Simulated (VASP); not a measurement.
# CsI: cell size against the level of theory, part 2 of 3

Which functional gives the lattice of CsI as experiment finds it, and is a dearer one worth its cost? LASPH is on for some levels and off for others; the table marks which. The start is a cell from a database of measured crystal structures.

VASP 6.6.1, plane waves and PAW; the level of theory is named at each step.

So far. Step 2 (Relaxation with LDA): It ends with forces that vanish by symmetry and a pressure of 0.01 GPa. The volume lies -9.9 % from that of the database's start, which holds the thermal and zero-point expansion of its experiment. LDA is known to overbind. The conventional cell has a = 4.410 Å.

## (3) Relaxation with PBEsol

This step: PBEsol; plane waves and PAW (Cs_sv, I) (VASP 6.6.1).

PBEsol restores the gradient expansion of exchange and is tuned for the cells of solids.

INCAR

```
SYSTEM = CsI
PREC = Accurate
ENCUT = 520
EDIFF = 1E-06
NELM = 100
ISMEAR = -1
SIGMA = 0.05
LREAL = .FALSE.
ALGO = Normal
GGA = PS
NBANDS = 14
LORBIT = 11
LWAVE = .FALSE.
LCHARG = .FALSE.
KPAR = 2
IBRION = 2
NSW = 60
ISIF = 3
EDIFFG = -0.01
```

POSCAR

```
CsI
1.0
    4.5667000000      0.0000000000      0.0000000000
    0.0000000000      4.5667000000      0.0000000000
    0.0000000000      0.0000000000      4.5667000000
Cs I
1 1
Direct
    0.0000000000      0.0000000000      0.0000000000
    0.5000000000      0.5000000000      0.5000000000
```

KPOINTS

```
Automatic mesh
0
Gamma
5 5 5
0 0 0
```

Potentials, in the order of the species: Cs_sv and I (PBE family, release 64).

On the command line:

```bash
> mpirun -np 2 vasp_std
```

The program printed:

```text
[banner, memory and clock lines left out]
running    2 mpi-ranks, on    1 nodes
 distrk:  each k-point on    1 cores,    2 groups
 distr:  one band on    1 cores,    1 groups

 POSCAR found type information on POSCAR CsI
 POSCAR found :  2 types and       2 ions
 [... a notice as in an earlier step ...]

 LDA part: xc-table for (Slater+PW92), standard interpolation
 POSCAR, INCAR and KPOINTS ok, starting setup
 FFT: planning ... GRIDC
 FFT: planning ... GRID_SOFT
 FFT: planning ... GRID
 WAVECAR not read
 entering main loop
       N       E                     dE             d eps       ncg     rms          rms(c)
DAV:   1     0.869098411616E+02    0.86910E+02   -0.63872E+03   280   0.962E+02
DAV:   2     0.213547328936E+01   -0.84774E+02   -0.78269E+02   398   0.149E+02
DAV:   3    -0.579464866646E+01   -0.79301E+01   -0.79049E+01   358   0.508E+01
DAV:   4    -0.590529315472E+01   -0.11064E+00   -0.11063E+00   344   0.736E+00
DAV:   5    -0.590643596342E+01   -0.11428E-02   -0.11428E-02   366   0.722E-01    0.137E+00
DAV:   6    -0.579248433462E+01    0.11395E+00   -0.95803E-02   334   0.160E+00    0.925E-01
DAV:   7    -0.576759579365E+01    0.24889E-01   -0.88072E-02   340   0.149E+00    0.500E-01
DAV:   8    -0.577002285191E+01   -0.24271E-02   -0.10272E-02   310   0.566E-01    0.706E-02
DAV:   9    -0.576990905674E+01    0.11380E-03   -0.57221E-04   358   0.136E-01    0.442E-02
DAV:  10    -0.576996284219E+01   -0.53785E-04   -0.16314E-04   316   0.645E-02    0.348E-02
DAV:  11    -0.576995687064E+01    0.59715E-05   -0.38329E-05   346   0.293E-02    0.817E-03
DAV:  12    -0.576995735182E+01   -0.48118E-06   -0.35171E-06   292   0.121E-02
   1 F= -.57699574E+01 E0= -.57699574E+01  d E =-.576996E+01
 curvature:   0.00 expect dE= 0.000E+00 dE for cont linesearch  0.000E+00
 trial: gam= 0.00000 g(F)=  0.000E+00 g(S)=  0.423E-02 ort = 0.000E+00 (trialstep = 0.100E+01)
 search vector abs. value=  0.423E-02
 bond charge predicted
       N       E                     dE             d eps       ncg     rms          rms(c)
DAV:   1    -0.580050536499E+01   -0.30548E-01   -0.46559E-01   298   0.355E+00    0.728E-01
DAV:   2    -0.577919985666E+01    0.21306E-01   -0.25812E-02   280   0.857E-01    0.329E-01
DAV:   3    -0.577328395688E+01    0.59159E-02   -0.17655E-02   298   0.668E-01    0.177E-01
DAV:   4    -0.577327586297E+01    0.80939E-05   -0.21179E-04   286   0.880E-02    0.176E-01
DAV:   5    -0.577325314847E+01    0.22715E-04   -0.13977E-04   334   0.639E-02    0.605E-02
DAV:   6    -0.577324381203E+01    0.93364E-05   -0.34099E-05   286   0.302E-02    0.488E-02
DAV:   7    -0.577324396511E+01   -0.15308E-06   -0.10107E-06   274   0.565E-03
   2 F= -.57732440E+01 E0= -.57732440E+01  d E =-.328661E-02
 trial-energy change:   -0.003287  1 .order   -0.003245   -0.004226   -0.002264
 step:   1.9280(harm=  2.1541)  dis= 0.00000  next Energy=    -5.774328 (dE=-0.437E-02)
 bond charge predicted
       N       E                     dE             d eps       ncg     rms          rms(c)
DAV:   1    -0.579799645530E+01   -0.24753E-01   -0.40327E-01   298   0.331E+00    0.670E-01
DAV:   2    -0.577956629463E+01    0.18430E-01   -0.22238E-02   280   0.798E-01    0.301E-01
DAV:   3    -0.577442455725E+01    0.51417E-02   -0.15337E-02   298   0.624E-01    0.168E-01
DAV:   4    -0.577442030905E+01    0.42482E-05   -0.18153E-04   286   0.815E-02    0.170E-01
DAV:   5    -0.577440550941E+01    0.14800E-04   -0.12885E-04   334   0.607E-02    0.757E-02
DAV:   6    -0.577439316719E+01    0.12342E-04   -0.37702E-05   286   0.316E-02    0.577E-02
DAV:   7    -0.577439770646E+01   -0.45393E-05   -0.57610E-06   328   0.144E-02    0.197E-01
DAV:   8    -0.577439395885E+01    0.37476E-05   -0.95388E-06   310   0.180E-02    0.224E-02
DAV:   9    -0.577439399365E+01   -0.34800E-07   -0.21812E-07   146   0.352E-03
   3 F= -.57743940E+01 E0= -.57743940E+01  d E =-.443664E-02
 curvature:  -1.04 expect dE=-0.105E-04 dE for cont linesearch -0.105E-04
 trial: gam=-0.04653 g(F)=  0.424E-66 g(S)=  0.101E-04 ort = 0.207E-03 (trialstep = 0.119E+01)
 search vector abs. value=  0.243E-07
 reached required accuracy - stopping structural energy minimisation
```

The job ended after 21 s (2 MPI ranks of Intel Xeon Platinum 8488C (Sapphire Rapids), shared host; peak memory 0.41 GiB; 33 s of CPU time).

OUTCAR, selected parts (step 3):

```text
The static configuration has the point symmetry O_h .

 Found     10 irreducible k-points:

   NELECT =      16.0000    total number of electrons

 E-fermi :   1.9542

 k-point     1 :       0.0000    0.0000    0.0000
  band No.  band energies     occupation
    ...
      4      -6.0960      2.00000
      5      -6.0960      2.00000
      6       0.8194      2.00000
      7       0.8194      2.00000
      8       0.8194      2.00000
      9       4.7162      0.00000
     10       4.9244      0.00000
     11       4.9244      0.00000
     12       8.7174      0.00000
     13       8.7174      0.00000
    ...

 k-point     2 :       0.2000    0.0000    0.0000
  band No.  band energies     occupation
    ...
      4      -6.0703      2.00000
      5      -6.0703      2.00000
      6       0.1330      2.00000
      7       0.7570      2.00000
      8       0.7570      2.00000
      9       5.1717      0.00000
     10       5.5022      0.00000
     11       5.8780      0.00000
     12       8.6100      0.00000
     13       8.6100      0.00000
    ...

  Total       -0.0118233     -0.0118233     -0.0118233      0.0000000     -0.0000000      0.0000000
  in kB       -0.2057634     -0.2057634     -0.2057634      0.0000000     -0.0000000      0.0000000
  external PRESSURE =      -0.2057634 kB  Pullay stress =       0.0000000 kB

  energy-cutoff  :      520.00
  volume of cell :       92.06
      direct lattice vectors                 reciprocal lattice vectors
     4.515376533  0.000000000 -0.000000000     0.221465473  0.000000000 -0.000000000
    -0.000000000  4.515376533  0.000000000    -0.000000000  0.221465473  0.000000000
     0.000000000  0.000000000  4.515376533     0.000000000  0.000000000  0.221465473

 POSITION                                       TOTAL-FORCE (eV/Angst)
 -----------------------------------------------------------------------------------
      0.00000      0.00000      0.00000         0.000000      0.000000      0.000000
      2.25769      2.25769      2.25769        -0.000000      0.000000      0.000000
 -----------------------------------------------------------------------------------
    total drift:                               -0.000000      0.000000      0.000000

  FREE ENERGIE OF THE ION-ELECTRON SYSTEM (eV)
  ---------------------------------------------------
  free  energy   TOTEN  =        -5.7743939937 eV

  energy  without entropy=       -5.7743939936  energy(sigma->0) =       -5.77439399

 total charge
# of ion       s       p       d       tot
------------------------------------------
    1        1.845   4.686   0.033   6.564
    2        1.495   2.824   0.002   4.321
--------------------------------------------------
tot          3.339   7.511   0.035  10.885

[... 8 parts as in an earlier step ...]

[... 5 further parts left out ...]
```

The PAW data sets were made with PBE, which is usual practice but a small mismatch for other functionals.

Step by step:

| step | energy less that of the first step (eV) | largest force (eV/Å) | pressure (GPa) | volume (Å³) |
| --- | --- | --- | --- | --- |
| 1 | 0.0000 | 0.0000 | -0.41 | 95.24 |
| 2 | -0.0033 | 0.0000 | -0.22 | 93.58 |
| 3 | -0.0044 | 0.0000 | -0.02 | 92.06 |

| conventional cell, symmetrised | before | after | change |
| --- | --- | --- | --- |
| a (Å) | 4.567 | 4.515 | -1.1 % |
| b (Å) | 4.567 | 4.515 | -1.1 % |
| c (Å) | 4.567 | 4.515 | -1.1 % |
| volume (Å³/atom) | 47.62 | 46.03 | -3.3 % |

Final coordinates:

```
Cs I
1.0
     4.51538    0.00000    0.00000
     0.00000    4.51538    0.00000
     0.00000    0.00000    4.51538
Cs I
1 1
Direct
  0.00000 0.00000 0.00000
  0.50000 0.50000 0.50000
```

This step gave:

| Quantity | Value |
| --- | --- |
| free energy (TOTEN) | -5.774 eV |
| Fermi energy | 1.954 eV |
| pressure | -0.02058 GPa |
| SCF cycles over all ionic steps | 28 |
| gap on the k-mesh | 3.864 eV |
| least direct gap on the k-mesh | 3.897 eV |

It ends at 46.03 Å³/atom, -3.3 % from the start, with -0.02 GPa left. The conventional cell has a = 4.515 Å.

## (4) Relaxation with PBE

This step: PBE; plane waves and PAW (Cs_sv, I) (VASP 6.6.1).

PBE, the usual starting point, adds the gradient of the density.

Edit INCAR of step 3 so:

```diff
@@ -9,3 +9,3 @@
 ALGO = Normal
-GGA = PS
+GGA = PE
 NBANDS = 14
```

POSCAR is that of step 3.

KPOINTS is that of step 3.

On the command line:

```bash
> mpirun -np 2 vasp_std
```

The program printed:

```text
[banner, memory and clock lines left out]
running    2 mpi-ranks, on    1 nodes
[...]
LDA part: xc-table for (Slater+PW92), standard interpolation
 POSCAR, INCAR and KPOINTS ok, starting setup
[...]
entering main loop
       N       E                     dE             d eps       ncg     rms          rms(c)
DAV:   1     0.879101030542E+02    0.87910E+02   -0.63947E+03   280   0.962E+02
DAV:   2     0.258484713692E+01   -0.85325E+02   -0.78829E+02   390   0.150E+02
DAV:   3    -0.545171675288E+01   -0.80366E+01   -0.80106E+01   358   0.513E+01
DAV:   4    -0.556518719773E+01   -0.11347E+00   -0.11346E+00   350   0.748E+00
[...]
DAV:  10    -0.542692979729E+01   -0.80727E-04   -0.19562E-04   316   0.771E-02    0.406E-02
DAV:  11    -0.542692431067E+01    0.54866E-05   -0.39741E-05   328   0.299E-02    0.592E-03
DAV:  12    -0.542692508423E+01   -0.77357E-06   -0.39717E-06   284   0.137E-02
   1 F= -.54269251E+01 E0= -.54269251E+01  d E =-.542693E+01
[... from here on, the cycles between the ionic steps are left out ...]
   2 F= -.54386618E+01 E0= -.54386618E+01  d E =-.117367E-01
   3 F= -.54416201E+01 E0= -.54416201E+01  d E =-.146950E-01
   4 F= -.54422346E+01 E0= -.54422346E+01  d E =-.153095E-01
[...]
reached required accuracy - stopping structural energy minimisation
```

Run time: 31 s. Hardware: 2 MPI ranks; peak memory 0.41 GiB; 52 s of CPU time.

OUTCAR, selected parts (step 4):

```text
  Total       -0.0068416     -0.0068416     -0.0068416      0.0000000      0.0000000     -0.0000000
  in kB       -0.1075082     -0.1075082     -0.1075082      0.0000000      0.0000000     -0.0000000
  external PRESSURE =      -0.1075082 kB  Pullay stress =       0.0000000 kB

 POSITION                                       TOTAL-FORCE (eV/Angst)
 -----------------------------------------------------------------------------------
      0.00000      0.00000      0.00000        -0.000000      0.000000      0.000000
      2.33586      2.33586      2.33586         0.000000     -0.000000      0.000000
 -----------------------------------------------------------------------------------
    total drift:                               -0.000000      0.000000      0.000000

  FREE ENERGIE OF THE ION-ELECTRON SYSTEM (eV)
  ---------------------------------------------------
  free  energy   TOTEN  =        -5.4422345959 eV

  energy  without entropy=       -5.4422345959  energy(sigma->0) =       -5.44223460

[... 2 parts as in an earlier step ...]

[... 2 further parts left out ...]
[key lines of the parts left out:]
E-fermi :   1.5810
```

The steps of the relaxation:

| step | energy less that of the first step (eV) | largest force (eV/Å) | pressure (GPa) | volume (Å³) |
| --- | --- | --- | --- | --- |
| 1 | 0.0000 | 0.0000 | 0.80 | 95.24 |
| 2 | -0.0117 | 0.0000 | 0.36 | 98.56 |
| 3 | -0.0147 | 0.0000 | -0.13 | 103.32 |
| 4 | -0.0153 | 0.0000 | -0.01 | 101.96 |

| conventional cell, symmetrised | before | after | change |
| --- | --- | --- | --- |
| a (Å) | 4.567 | 4.672 | +2.3 % |
| b (Å) | 4.567 | 4.672 | +2.3 % |
| c (Å) | 4.567 | 4.672 | +2.3 % |
| volume (Å³/atom) | 47.62 | 50.98 | +7.1 % |

Final coordinates:

```xyz
2
Lattice="4.6717 0.0000 0.0000 0.0000 4.6717 0.0000 0.0000 0.0000 4.6717" Properties=species:S:1:pos:R:3 pbc="T T T"
Cs    0.0000    0.0000    0.0000
I     2.3359    2.3359    2.3359
```

It ends at 50.98 Å³/atom, +7.1 % from the start, with -0.01 GPa left. The conventional cell has a = 4.672 Å.

## (5) Relaxation with r2SCAN

This step: r2SCAN; plane waves and PAW (Cs_sv, I) (VASP 6.6.1).

r2SCAN adds the kinetic-energy density, costs more than a GGA and is run with LASPH.

Edit INCAR of step 4 so:

```diff
@@ -9,3 +9,4 @@
 ALGO = Normal
-GGA = PE
+METAGGA = R2SCAN
+LASPH = .TRUE.
 NBANDS = 14
```

POSCAR is that of step 4.

KPOINTS is that of step 4.

On the command line:

```bash
> mpirun -np 2 vasp_std
```

The program printed:

```text
[banner, memory and clock lines left out]
running    2 mpi-ranks, on    1 nodes
[...]
[... a notice as in an earlier step ...]

 LDA part: xc-table for (None), standard interpolation
 POSCAR, INCAR and KPOINTS ok, starting setup
[...]
entering main loop
       N       E                     dE             d eps       ncg     rms          rms(c)
DAV:   1     0.383167874680E+02    0.38317E+02   -0.65571E+03   280   0.987E+02
DAV:   2    -0.481390726904E+02   -0.86456E+02   -0.79742E+02   398   0.154E+02
DAV:   3    -0.561943361087E+02   -0.80553E+01   -0.80290E+01   352   0.522E+01
DAV:   4    -0.562999518207E+02   -0.10562E+00   -0.10560E+00   334   0.729E+00
[...]
DAV:  10    -0.531212548494E+02    0.38630E-03   -0.17655E-03   334   0.235E-01    0.659E-02
DAV:  11    -0.531213784888E+02   -0.12364E-03   -0.24712E-04   298   0.131E-01    0.247E-02
DAV:  12    -0.531213784220E+02    0.66786E-07   -0.31828E-06   358   0.132E-02
   1 F= -.53121378E+02 E0= -.53121378E+02  d E =-.531214E+02
[... from here on, the cycles between the ionic steps are left out ...]
   2 F= -.53124537E+02 E0= -.53124537E+02  d E =-.315897E-02
   3 F= -.53125089E+02 E0= -.53125089E+02  d E =-.371065E-02
   4 F= -.53125187E+02 E0= -.53125187E+02  d E =-.380905E-02
[...]
reached required accuracy - stopping structural energy minimisation
```

Wall time 69 s (2 MPI ranks); peak memory 0.43 GiB.

OUTCAR, selected parts (step 5):

```text
  Total       -0.0051459     -0.0051459     -0.0051459      0.0000000      0.0000000     -0.0000000
  in kB       -0.0838732     -0.0838732     -0.0838732      0.0000000      0.0000000     -0.0000000
  external PRESSURE =      -0.0838732 kB  Pullay stress =       0.0000000 kB

 POSITION                                       TOTAL-FORCE (eV/Angst)
 -----------------------------------------------------------------------------------
      0.00000      0.00000      0.00000        -0.000000      0.000000      0.000000
      2.30755      2.30755      2.30755         0.000000     -0.000000      0.000000
 -----------------------------------------------------------------------------------
    total drift:                                0.000000      0.000000      0.000000

  FREE ENERGIE OF THE ION-ELECTRON SYSTEM (eV)
  ---------------------------------------------------
  free  energy   TOTEN  =       -53.1251874733 eV

  energy  without entropy=      -53.1251874732  energy(sigma->0) =      -53.12518747

[... 2 parts as in an earlier step ...]

[... 2 further parts left out ...]
[key lines of the parts left out:]
E-fermi :   1.4410
```

Step by step:

| step | energy less that of the first step (eV) | largest force (eV/Å) | pressure (GPa) | volume (Å³) |
| --- | --- | --- | --- | --- |
| 1 | 0.0000 | 0.0000 | 0.42 | 95.24 |
| 2 | -0.0032 | 0.0000 | 0.17 | 96.98 |
| 3 | -0.0037 | 0.0000 | -0.07 | 98.82 |
| 4 | -0.0038 | 0.0000 | -0.01 | 98.30 |

| conventional cell, symmetrised | before | after | change |
| --- | --- | --- | --- |
| a (Å) | 4.567 | 4.615 | +1.1 % |
| b (Å) | 4.567 | 4.615 | +1.1 % |
| c (Å) | 4.567 | 4.615 | +1.1 % |
| volume (Å³/atom) | 47.62 | 49.15 | +3.2 % |

The relaxed structure:

```
Cs I
1.0
     4.61511    0.00000    0.00000
     0.00000    4.61511    0.00000
     0.00000    0.00000    4.61511
Cs I
1 1
Cartesian
  0.0000 0.0000 0.0000
  2.3076 2.3076 2.3076
```

It ends at 49.15 Å³/atom, +3.2 % from the start, with -0.01 GPa left. The conventional cell has a = 4.615 Å.

## (6) Relaxation with PBE + D3(BJ)

This step: PBE with D3(BJ); plane waves and PAW (Cs_sv, I) (VASP 6.6.1).

A dispersion term adds the long-range attraction that semilocal functionals lack. D3 with Becke-Johnson damping keeps a finite attraction at short range.

Edit INCAR of step 5 so:

```diff
@@ -9,4 +9,4 @@
 ALGO = Normal
-METAGGA = R2SCAN
-LASPH = .TRUE.
+GGA = PE
+IVDW = 12
 NBANDS = 14
```

POSCAR is that of step 5.

KPOINTS is that of step 5.

On the command line:

```bash
> mpirun -np 2 vasp_std
```

The program printed:

```text
[... set-up lines as in an earlier step ...]
 entering main loop
       N       E                     dE             d eps       ncg     rms          rms(c)
[... 12 cycles as in an earlier step ...]
   1 F= -.59071083E+01 E0= -.59071083E+01  d E =-.590711E+01
[...]
reached required accuracy - stopping structural energy minimisation
```

The job ended after 12 s (2 MPI ranks; peak memory 0.4 GiB).

From OUTCAR (step 6):

```text
 Edisp (eV)   -0.48018

  Total       0.00149     0.00149     0.00149     0.00000     0.00000     0.00000
  in kB       0.02509     0.02509     0.02509     0.00000     0.00000     0.00000
  external pressure =        0.03 kB  Pullay stress =        0.00 kB

 POSITION                                       TOTAL-FORCE (eV/Angst)
 -----------------------------------------------------------------------------------
      0.00000      0.00000      0.00000         0.000000      0.000000      0.000000
      2.28335      2.28335      2.28335         0.000000      0.000000      0.000000
 -----------------------------------------------------------------------------------
    total drift:                               -0.000000      0.000000      0.000000

  FREE ENERGIE OF THE ION-ELECTRON SYSTEM (eV)
  ---------------------------------------------------
  free  energy   TOTEN  =        -5.9071082505 eV

  energy  without entropy=       -5.9071082504  energy(sigma->0) =       -5.90710825

[... 2 parts as in an earlier step ...]

[... 2 further parts left out ...]
[key lines of the parts left out:]
E-fermi :   1.8955
```

It ends at 47.62 Å³/atom, under 0.05 % from the start, with 0.00 GPa left. The conventional cell has a = 4.567 Å. Against plain PBE, the dispersion term moves a by -2.2 %.

(Part 2 of 3 ends here.)

[Lines on the potential files, build, host, timing and source positions are cut from VASP's logs without a mark.]

[Logs are printed without paths, hosts, clocks, repeated set-up lines and the standing remarks that a program may print on its own settings, such as how far it seeks lower states.]

[Hosts, paths, dates, database ids (printed as entryN), source tags and the programs' standing remarks are cut or masked in the printed files.]

[A measured line is paired with the nearest computed mode of its activity, which favours agreement.]

[In band tables of VASP the shares of atoms and orbitals are scaled to a sum of 1 inside the atoms' spheres.]
